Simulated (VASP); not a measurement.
# YRh (Pm-3m) in VASP: a series of runs

YRh is run at these levels: r2SCAN; tasks: relaxation of the atoms, single point.

Program: VASP 6.6.1. These are calculated values, not measurements. Logs are shortened: lines on timing, memory, paths and dates and some standing lists are left out, and cuts for length are marked.

## 1. The cell of the first run

It takes space group Pm-3m (No. 221, cubic). Conventional cell: a = 3.370 Å, b = 3.370 Å, c = 3.370 Å, α = 90.00°, β = 90.00°, γ = 90.00°. Y (site symmetry m-3m) has 8 Rh at 2.92 Å and 6 Y at 3.37 Å within 3.8 Å. Within 3.8 Å of Rh (site symmetry m-3m) lie 8 Y at 2.92 Å and 6 Rh at 3.37 Å.

## 2. Relaxation of the atoms, r2SCAN

The input, POSCAR:

```
YRh
1.0
    3.3700911400      0.0000000000      0.0000000000
    0.0000000000      3.3700911400      0.0000000000
    0.0000000000      0.0000000000      3.3700911400
Y Rh
1 1
Direct
    0.5000000000      0.5000000000      0.5000000000
    0.0000000000      0.0000000000      0.0000000000
```

The input, INCAR.step1:

```
SYSTEM = YRh
PREC     = Accurate       ! precision mode
ENCUT    = 520            ! plane-wave cutoff, eV
ISMEAR   = -1             ! smearing method
SIGMA    = 0.1            ! smearing width, eV
LREAL    = .FALSE.        ! projectors in reciprocal space
LASPH    = .TRUE.         ! aspherical terms in the spheres
NELM     = 80             ! most SCF steps
GGA      = PE             ! functional
ALGO     = Normal         ! electronic algorithm
EDIFF    = 1E-4           ! SCF threshold, eV
LWAVE    = .TRUE.         ! write WAVECAR
LCHARG   = .FALSE.        ! write CHGCAR
```

The input, INCAR.step2:

```
SYSTEM = YRh
PREC     = Accurate       ! precision mode
ENCUT    = 520            ! plane-wave cutoff, eV
EDIFF    = 1E-7           ! SCF threshold, eV
ISMEAR   = -1             ! smearing method
SIGMA    = 0.1            ! smearing width, eV
LREAL    = .FALSE.        ! projectors in reciprocal space
LASPH    = .TRUE.         ! aspherical terms in the spheres
NELM     = 80             ! most SCF steps
ALGO     = Normal         ! electronic algorithm
ISIF     = 2              ! what is computed and relaxed
LWAVE    = .FALSE.        ! write WAVECAR
LCHARG   = .FALSE.        ! write CHGCAR
METAGGA  = R2SCAN         ! meta-GGA
LMIXTAU  = .TRUE.       
IBRION   = 2              ! ionic algorithm
NSW      = 50             ! ionic steps
EDIFFG   = -0.01          ! ionic threshold
ISTART   = 1
```

The input, KPOINTS:

```
Automatic mesh
0
G
  10 10 10
  0 0 0
```

Potentials or basis: VASP PAW PBE potentials, release 64 (Y_sv, Rh_pv).

On the command line:

```console
cat potpaw_PBE.64/Y_sv/POTCAR potpaw_PBE.64/Rh_pv/POTCAR > POTCAR
cp INCAR.step1 INCAR
mpirun -np 1 vasp_std > vasp.out
cp INCAR.step2 INCAR
mpirun -np 1 vasp_std > vasp.out
```

OUTCAR:

```text
SYSTEM = YRh
   PREC = Accurate
   ENCUT = 520
   EDIFF = 1E-7
   ISMEAR = -1
   LREAL = .FALSE.
   LASPH = .TRUE.
   NELM = 80
   ISIF = 2
   METAGGA = R2SCAN
   IBRION = 2
   NSW = 50
   EDIFFG = -0.01
   ISTART = 1

 ion  position               nearest neighbor table
   1  0.500  0.500  0.500-   2 2.92   2 2.92   2 2.92   2 2.92   2 2.92   2 2.92   2 2.92   2 2.92

   2  0.000  0.000  0.000-   1 2.92   1 2.92   1 2.92   1 2.92   1 2.92   1 2.92   1 2.92   1 2.92

  LATTYP: Found a simple cubic cell.
 ALAT       =     3.3700911400

  Lattice vectors:

 A1 = (   3.3700911400,   0.0000000000,   0.0000000000)
 A2 = (   0.0000000000,   3.3700911400,   0.0000000000)
 A3 = (   0.0000000000,   0.0000000000,   3.3700911400)

Analysis of symmetry for initial positions (statically):
=====================================================================
 Subroutine PRICEL returns:
 Original cell was already a primitive cell.

 Routine SETGRP: Setting up the symmetry group for a
 simple cubic supercell.

 Subroutine GETGRP returns: Found 48 space group operations
 (whereof 48 operations were pure point group operations)
 out of a pool of 48 trial point group operations.

The static configuration has the point symmetry O_h .

Analysis of symmetry for dynamics (positions and initial velocities):
=====================================================================
 Subroutine PRICEL returns:
 Original cell was already a primitive cell.

 Routine SETGRP: Setting up the symmetry group for a
 simple cubic supercell.

 Subroutine GETGRP returns: Found 48 space group operations
 (whereof 48 operations were pure point group operations)
 out of a pool of 48 trial point group operations.

The dynamic configuration has the point symmetry O_h .

 Subroutine INISYM returns: Found 48 space group operations
 (whereof 48 operations are pure point group operations),
 and found     1 'primitive' translations

----------------------------------------------------------------------------------------

                                     Primitive cell

  volume of cell :      38.2759

  direct lattice vectors                    reciprocal lattice vectors
     3.370091140  0.000000000  0.000000000     0.296727880  0.000000000  0.000000000
     0.000000000  3.370091140  0.000000000     0.000000000  0.296727880  0.000000000
     0.000000000  0.000000000  3.370091140     0.000000000  0.000000000  0.296727880

  length of vectors
     3.370091140  3.370091140  3.370091140     0.296727880  0.296727880  0.296727880

  position of ions in fractional coordinates (direct lattice)
     0.500000000  0.500000000  0.500000000
     0.000000000  0.000000000  0.000000000

  ion indices of the primitive-cell ions
   primitive index   ion index
                 1           1
                 2           2

----------------------------------------------------------------------------------------

 KPOINTS: Automatic mesh

Automatic generation of k-mesh.
 Grid dimensions read from file:
 generate k-points for:   10   10   10

 Generating k-lattice:

  Cartesian coordinates                     Fractional coordinates (reciprocal lattice)
     0.029672788  0.000000000  0.000000000     0.100000000  0.000000000  0.000000000
     0.000000000  0.029672788  0.000000000     0.000000000  0.100000000  0.000000000
     0.000000000  0.000000000  0.029672788     0.000000000  0.000000000  0.100000000

  Length of vectors
     0.029672788  0.029672788  0.029672788

  Shift w.r.t. Gamma in fractional coordinates (k-lattice)
     0.000000000  0.000000000  0.000000000

 Subroutine IBZKPT returns following result:
 ===========================================

 Found     56 irreducible k-points:

 Following reciprocal coordinates:
            Coordinates               Weight
  0.000000  0.000000  0.000000      1.000000
  0.100000  0.000000  0.000000      6.000000
  0.200000  0.000000  0.000000      6.000000
  0.300000  0.000000  0.000000      6.000000
  0.400000  0.000000  0.000000      6.000000
  0.500000  0.000000  0.000000      3.000000
[... 42 lines left out ...]
  ---------------------------------------------------
  free energy    TOTEN  =       -46.19287424 eV

  energy without entropy =      -46.15677407  energy(sigma->0) =      -46.17482416

 E-fermi :   7.0956     XC(G=0): -12.7229

 val. band max:        7.0156211459   @ k =   0.5000   0.3000   0.3000
 cond. band min:       7.1147483848   @ k =   0.5000   0.4000   0.2000
 fundamental gap:      0.0991272388
 Fermi energy:         7.0955763219

 k-point     1 :       0.0000    0.0000    0.0000
  band No.  band energies     occupation
      1     -40.3713      2.00000
      2     -40.3713      2.00000
      3     -40.3713      2.00000
      4     -36.5757      2.00000
      5     -15.7136      2.00000
      6     -15.7136      2.00000
[... 9 lines left out ...]
     16      13.4923      0.00000
     17      13.4923      0.00000

 k-point     2 :       0.1000    0.0000    0.0000
  band No.  band energies     occupation
      1     -40.3763      2.00000
      2     -40.3710      2.00000
      3     -40.3710      2.00000
      4     -36.5690      2.00000
      5     -15.7768      2.00000
      6     -15.7104      2.00000
[... 9 lines left out ...]
     16      12.6611      0.00000
     17      12.6611      0.00000

 k-point     3 :       0.2000    0.0000    0.0000
  band No.  band energies     occupation
      1     -40.3891      2.00000
      2     -40.3700      2.00000
      3     -40.3700      2.00000
      4     -36.5517      2.00000
      5     -15.9386      2.00000
      6     -15.7022      2.00000
[... 9 lines left out ...]
     16      11.4647      0.00000
     17      11.4647      0.00000

 k-point     4 :       0.3000    0.0000    0.0000
  band No.  band energies     occupation
      1     -40.4049      2.00000
      2     -40.3688      2.00000
      3     -40.3688      2.00000
      4     -36.5303      2.00000
      5     -16.1319      2.00000
      6     -15.6920      2.00000
[... 9 lines left out ...]
     16      10.4908      0.00000
     17      10.4908      0.00000
[... 343 lines left out ...]
      1     -40.3771      2.00000
      2     -40.3745      2.00000
      3     -40.3745      2.00000
      4     -36.5568      2.00000
      5     -15.7842      2.00000
      6     -15.7603      2.00000
[... 9 lines left out ...]
     16      11.2984      0.00000
     17      12.5263      0.00000

 k-point    23 :       0.2000    0.1000    0.1000
  band No.  band energies     occupation
      1     -40.3880      2.00000
      2     -40.3745      2.00000
      3     -40.3735      2.00000
      4     -36.5412      2.00000
      5     -15.9273      2.00000
      6     -15.7600      2.00000
[... 9 lines left out ...]
     16      10.6097      0.00000
     17      11.3253      0.00000

 k-point    24 :       0.3000    0.1000    0.1000
  band No.  band energies     occupation
      1     -40.4030      2.00000
      2     -40.3730      2.00000
      3     -40.3723      2.00000
      4     -36.5218      2.00000
      5     -16.1140      2.00000
      6     -15.7433      2.00000
[... 9 lines left out ...]
     16      10.3637      0.00000
     17      10.4832      0.00000

 [... further k-points ...]
[... 5 lines left out ...]
  --------------------------------------------------------------------------------------
  -------------------------------------------------------------------------------------
  Total        1.2982818      1.2982818      1.2982818      0.0000000      0.0000000      0.0000000
  in kB       54.3443755     54.3443755     54.3443755      0.0000000      0.0000000      0.0000000
  external PRESSURE =      54.3443755 kB  Pullay stress =       0.0000000 kB

 VOLUME and BASIS-vectors are now :
 -----------------------------------------------------------------------------
  energy-cutoff  :      520.00
  volume of cell :       38.28
      direct lattice vectors                 reciprocal lattice vectors
     3.370091140  0.000000000  0.000000000     0.296727880  0.000000000  0.000000000
     0.000000000  3.370091140  0.000000000     0.000000000  0.296727880  0.000000000
     0.000000000  0.000000000  3.370091140     0.000000000  0.000000000  0.296727880

 POSITION                                       TOTAL-FORCE (eV/Angst)
 -----------------------------------------------------------------------------------
      1.68505      1.68505      1.68505         0.000000      0.000000      0.000000
      0.00000      0.00000      0.00000         0.000000      0.000000      0.000000
 -----------------------------------------------------------------------------------
    total drift:                               -0.000000      0.000000      0.000000

  FREE ENERGIE OF THE ION-ELECTRON SYSTEM (eV)
  ---------------------------------------------------
  free  energy   TOTEN  =       -46.1928742395 eV

  energy  without entropy=      -46.1567740724  energy(sigma->0) =      -46.17482416

 reached required accuracy - stopping structural energy minimisation
```

Run time: 3.6 min. Hardware: 1 thread of Intel Xeon 8481C, shared host; peak memory 0.21 GiB.

What came out:

```
Free energy             : -46.1929 eV
Pressure after relaxing : 5.4 GPa
Band gap on the k mesh  : zero (bands 13 and 14 overlap by 0.98 eV)
```

Final structure:
```yaml
crystal:
  lattice:
    - [3.37009, 0.00000, 0.00000]
    - [0.00000, 3.37009, 0.00000]
    - [0.00000, 0.00000, 3.37009]
  atoms:
    - { symbol: Y, position: [0.50000, 0.50000, 0.50000] }
    - { symbol: Rh, position: [0.00000, 0.00000, 0.00000] }
```

Levels at points of the mesh, in eV from the Fermi level:
```csv
k point,band 11,band 12,band 13,band 14,band 15,band 16
"(0.00, 0.00, 0.00)",-1.91,-1.91,-1.91,2.53,2.53,6.40
"(0.50, 0.00, 0.00)",-2.08,-2.08,-1.56,0.50,0.54,2.55
"(0.50, 0.50, 0.00)",-2.95,-0.71,0.32,1.87,1.87,3.22
"(0.50, 0.50, 0.50)",-1.15,-1.15,-1.15,-0.66,-0.66,5.44
```

Caveat: the relaxation stopped at its first step, so nothing moved; the PAW data sets were made with another functional, which shifts forces and pressure a little.

(Continued in part 2 of 2.)

The gap in the log of VASP goes by the Fermi energy; the results here count the filled bands.